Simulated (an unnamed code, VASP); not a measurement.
# AlRu in two plane-wave programs, part 2 of 2

Aim: how closely do two programs agree when they are given the same cell, functional and k mesh? The structure shown is the end of the unnamed-code relaxation below.

VASP 6.6.1 and the unnamed code.

So far. Step 3 (VASP: single point, PBEsol, pair 1): The run ends at a pressure of 7.54 GPa.

### Step 6. VASP: single point, PBEsol, pair 2

Level of this step: PBEsol; plane waves and PAW (Al, Ru_pv) (VASP).

The same cell, functional, mesh and smearing now go to VASP, with its own data sets.

Contents of INCAR:

```
SYSTEM = AlRu
PREC = Accurate
ENCUT = 500
EDIFF = 1E-06
NELM = 120
ISMEAR = 1
SIGMA = 0.2
LREAL = .FALSE.
ALGO = Normal
GGA = PS
NBANDS = 14
LASPH = .TRUE.
LORBIT = 11
LWAVE = .FALSE.
LCHARG = .FALSE.
ISIF = 2
GGA_COMPAT = .FALSE.
KPAR = 2
```

Contents of POSCAR:

```
AlRu
1.0
    2.9897858773     -0.0159806349     -0.0159806349
   -0.0159806349      2.9897858773     -0.0159806349
   -0.0159806349     -0.0159806349      2.9897858773
Al Ru
1 1
Direct
    0.0000000000      0.0000000000      0.0000000000
    0.5000000000      0.5000000000      0.5000000000
```

Contents of KPOINTS:

```
Automatic mesh
0
Gamma
16 16 16
0 0 0
```

PAW data sets: Al and Ru_pv (PBE family, release 64).

Run with:

```sh
$ mpirun -np 2 vasp_std
```

Numbers of over 12 decimals in the logs are rounded to 6 here.

The log of the run:

```text
[banner, memory and clock lines left out]
running    2 mpi-ranks, on    1 nodes
[...]
[... a notice as in an earlier step ...]

 LDA part: xc-table for (Slater+PW92), standard interpolation
 POSCAR, INCAR and KPOINTS ok, starting setup
[...]
entering main loop
       N       E                     dE             d eps       ncg     rms          rms(c)
DAV:   1     0.108811548437E+03    0.10881E+03   -0.92368E+03 12164   0.109E+03
DAV:   2    -0.144918207373E+02   -0.12330E+03   -0.11777E+03 13050   0.311E+02
DAV:   3    -0.162898617953E+02   -0.17980E+01   -0.17859E+01 14322   0.398E+01
DAV:   4    -0.163052201121E+02   -0.15358E-01   -0.15354E-01 14764   0.367E+00
[...]
DAV:  10    -0.155108929376E+02    0.11598E-04   -0.39821E-05 15008   0.734E-02    0.151E-02
DAV:  11    -0.155108910300E+02    0.19076E-05   -0.49285E-06 14856   0.266E-02    0.685E-03
DAV:  12    -0.155108906585E+02    0.37146E-06   -0.11066E-07 10038   0.362E-03
   1 F= -.15510891E+02 E0= -.15510451E+02  d E =-.131842E-02
```

OUTCAR, selected parts (step 6):

```text
  Total       -0.4639793     -0.4639793     -0.4639793      0.2409626      0.2409626      0.2409626
  in kB      -27.8180270    -27.8180270    -27.8180270     14.4469913     14.4469913     14.4469913
  external PRESSURE =     -27.8180270 kB  Pullay stress =       0.0000000 kB

 POSITION                                       TOTAL-FORCE (eV/Angst)
 -----------------------------------------------------------------------------------
      0.00000      0.00000      0.00000        -0.000000      0.000000      0.000000
      1.47891      1.47891      1.47891         0.000000     -0.000000      0.000000
 -----------------------------------------------------------------------------------
    total drift:                                0.000000     -0.000000     -0.000000

  FREE ENERGIE OF THE ION-ELECTRON SYSTEM (eV)
  ---------------------------------------------------
  free  energy   TOTEN  =       -15.5108906585 eV

  energy  without entropy=      -15.5095722337  energy(sigma->0) =      -15.51045118

[... 3 further parts left out ...]
[key lines of the parts left out:]
E-fermi :  10.6376
```

The run ends at a pressure of -2.78 GPa.

### Step 7. Comparison

What differs besides the data sets and the points named for the pairs above, as far as they apply: the data sets hold 19 valence electrons in the unnamed code (on its PAW soft_1 files) and 17 in VASP. Total energies have different zeros and are not compared.

Both answers:

```
      quantity  unnamed  VASP  difference
pressure (GPa)   -2.88  -2.78       -0.10
```

### Step 8. The unnamed code: relaxation, PBEsol

This run makes the geometry at which the two programs are then compared. The cell compared in this pair holds 27.10 Å³, against 26.72 Å³ for the pair before.

The structure compared here is the end of the unnamed-code relaxation.

Contents of input.yaml:

```yaml
crystal:
  lattice:
    - [3.0096259203, -0.0259006564, -0.0259006564]
    - [-0.0259006564, 3.0096259203, -0.0259006564]
    - [-0.0259006564, -0.0259006564, 3.0096259203]
  atoms:
    - { symbol: Al, position: [0.0, 0.0, 0.0] }
    - { symbol: Ru, position: [0.5, 0.5, 0.5] }
  conventional_axes: [[1, -1, 0], [0, 1, -1], [1, 1, 1]]
kpoints:
  mp_grid: { grid: [16, 16, 16] }
hamiltonian:
  xc: pbesol
  pseudopotentials: { kind: paw, paw: { folder: soft_1 }, xc_functional: pbe }
scf:
  occupations: { method: methfessel_paxton, width: 0.2 }
output:
  forces: true
  stress: true
  eigenvalues: true
relax:
  adjacent_minimum: "off"
  f_tol: 0.001
  max_steps: 60
  cell: { stress_tol: 0.01, fix: [a, b, gamma] }
```

Run with:

```sh
$ dft run input.yaml --threads 4 --pin off --max-ram 10240MiB --backend cpu --events-out ev --progress --plain --runs-dir out
```

The log of the run:

```text
[...]
Crystal: 2 atoms, lattice volume = 27.255 Å³
Basis set: ecut = 420 eV, 503 PW (Γ), exchange–correlation on 48×48×48 points (8 copies of the dense FFT grid, shifted against one another)
Bands: 14, of which v1, the nominal top of the filled ones, is band 10 counted from 1 (9 counted from 0)
Symmetry: 12 space group operations
[...]
k-points: 417 of 4096
[...]
k-point 416: bands = [... 6 lower, 11.1496, 17.2278, 17.2278, 18.1268, 19.5454, 19.5454, 20.1074, 23.9759]
--- Relaxed structure (3 steps of the walk, 3 accepted, 1 SCFs on fresh bases) ---
[...]
cell:  # Å, volume = 27.1039 Å³
    - [3.004174, -0.031352, -0.031352]
    - [-0.031352, 3.004174, -0.031352]
    - [-0.031352, -0.031352, 3.004174]
  atoms:
    - { symbol: Al, position: [0, 0, 0] }
    - { symbol: Ru, position: [0.500000, 0.500000, 0.500000] }
[key lines of the parts left out:]
SCF converged after 4 iterations
Free energy (F): -6342.321284 eV
Fermi energy:    15.656537 eV
P = ⅓ Tr σ = -5.5709 GPa (-55.709 kbar)
```

Wall time 9.8 s (4 threads of Arm Neoverse V1, shared host); peak memory 0.46 GiB.

### Step 9. VASP: single point, PBEsol, pair 3

The same cell, functional, mesh and smearing now go to VASP, with its own data sets.

INCAR is that of step 6.

Contents of POSCAR:

```
AlRu
1.0
    3.0041743695     -0.0313522072     -0.0313522072
   -0.0313522072      3.0041743695     -0.0313522072
   -0.0313522072     -0.0313522072      3.0041743695
Al Ru
1 1
Direct
    0.0000000000      0.0000000000      0.0000000000
    0.5000000000      0.5000000000      0.5000000000
```

KPOINTS is that of step 6.

Run with:

```sh
$ mpirun -np 2 vasp_std
```

The log of the run:

```text
[... set-up lines as in an earlier step ...]
 entering main loop
       N       E                     dE             d eps       ncg     rms          rms(c)
DAV:   1     0.109428688289E+03    0.10943E+03   -0.92104E+03 12100   0.109E+03
DAV:   2    -0.144071889465E+02   -0.12384E+03   -0.11811E+03 13008   0.311E+02
DAV:   3    -0.162636217814E+02   -0.18564E+01   -0.18430E+01 14394   0.401E+01
DAV:   4    -0.162788893559E+02   -0.15268E-01   -0.15265E-01 14760   0.369E+00
[...]
DAV:  10    -0.154901726684E+02    0.13315E-04   -0.41568E-05 14832   0.754E-02    0.126E-02
DAV:  11    -0.154901708828E+02    0.17856E-05   -0.47501E-06 15060   0.262E-02    0.735E-03
DAV:  12    -0.154901705793E+02    0.30343E-06   -0.15677E-07  9978   0.439E-03
   1 F= -.15490171E+02 E0= -.15489746E+02  d E =-.127328E-02
```

From OUTCAR (step 9):

```text
  Total       -0.9276751     -0.9276751     -0.9276751      0.4724472      0.4724472      0.4724472
  in kB      -54.8370360    -54.8370360    -54.8370360     27.9274563     27.9274563     27.9274563
  external PRESSURE =     -54.8370360 kB  Pullay stress =       0.0000000 kB

 POSITION                                       TOTAL-FORCE (eV/Angst)
 -----------------------------------------------------------------------------------
      0.00000      0.00000      0.00000         0.000000      0.000000      0.000000
      1.47073      1.47073      1.47073        -0.000000     -0.000000      0.000000
 -----------------------------------------------------------------------------------
    total drift:                                0.000000     -0.000000     -0.000000

  FREE ENERGIE OF THE ION-ELECTRON SYSTEM (eV)
  ---------------------------------------------------
  free  energy   TOTEN  =       -15.4901705793 eV

  energy  without entropy=      -15.4888973018  energy(sigma->0) =      -15.48974615

[... 1 part as in an earlier step ...]

[... 2 further parts left out ...]
[key lines of the parts left out:]
E-fermi :  10.4371
```

The run ends at a pressure of -5.48 GPa.

### Step 10. Side by side

What differs besides the data sets and the points named for the pairs above, as far as they apply: the data sets hold 19 valence electrons in the unnamed code (on its PAW soft_1 files) and 17 in VASP. Total energies have different zeros and are not compared.

Both answers:

```
      quantity  unnamed  VASP  difference
pressure (GPa)   -5.57  -5.48       -0.09
```

### Step 11. Summary of results

| Property | Result |
| --- | --- |
| difference in pressure (single point, PBEsol, pair 1) | -0.15 GPa |
| difference in pressure (single point, PBEsol, pair 2) | -0.10 GPa |
| difference in pressure (single point, PBEsol, pair 3) | -0.087 GPa |

The difference in pressure is -0.15 GPa (single point, PBEsol, pair 1), within the 1 GPa picked in this series as the mark of a large difference. The data sets hold unlike numbers of valence electrons (19 in the unnamed code and 17 in VASP), so part of the differences may come from the potentials. 5 further pairs of this series are not shown here. Such differences can come from data sets, numerical settings and the points named under the comparisons, not from the functional's error against experiment.

[Lines on the potential files, build, host, timing and source positions are cut from VASP's logs without a mark.]

[Logs are printed without paths, hosts, clocks, repeated set-up lines and the standing remarks that a program may print on its own settings, such as how far it seeks lower states.]

[Hosts, paths, dates, database ids (printed as entryN), source tags and the programs' standing remarks are cut or masked in the printed files.]

[VASP runs that did not converge can be left out without a line of their own.]
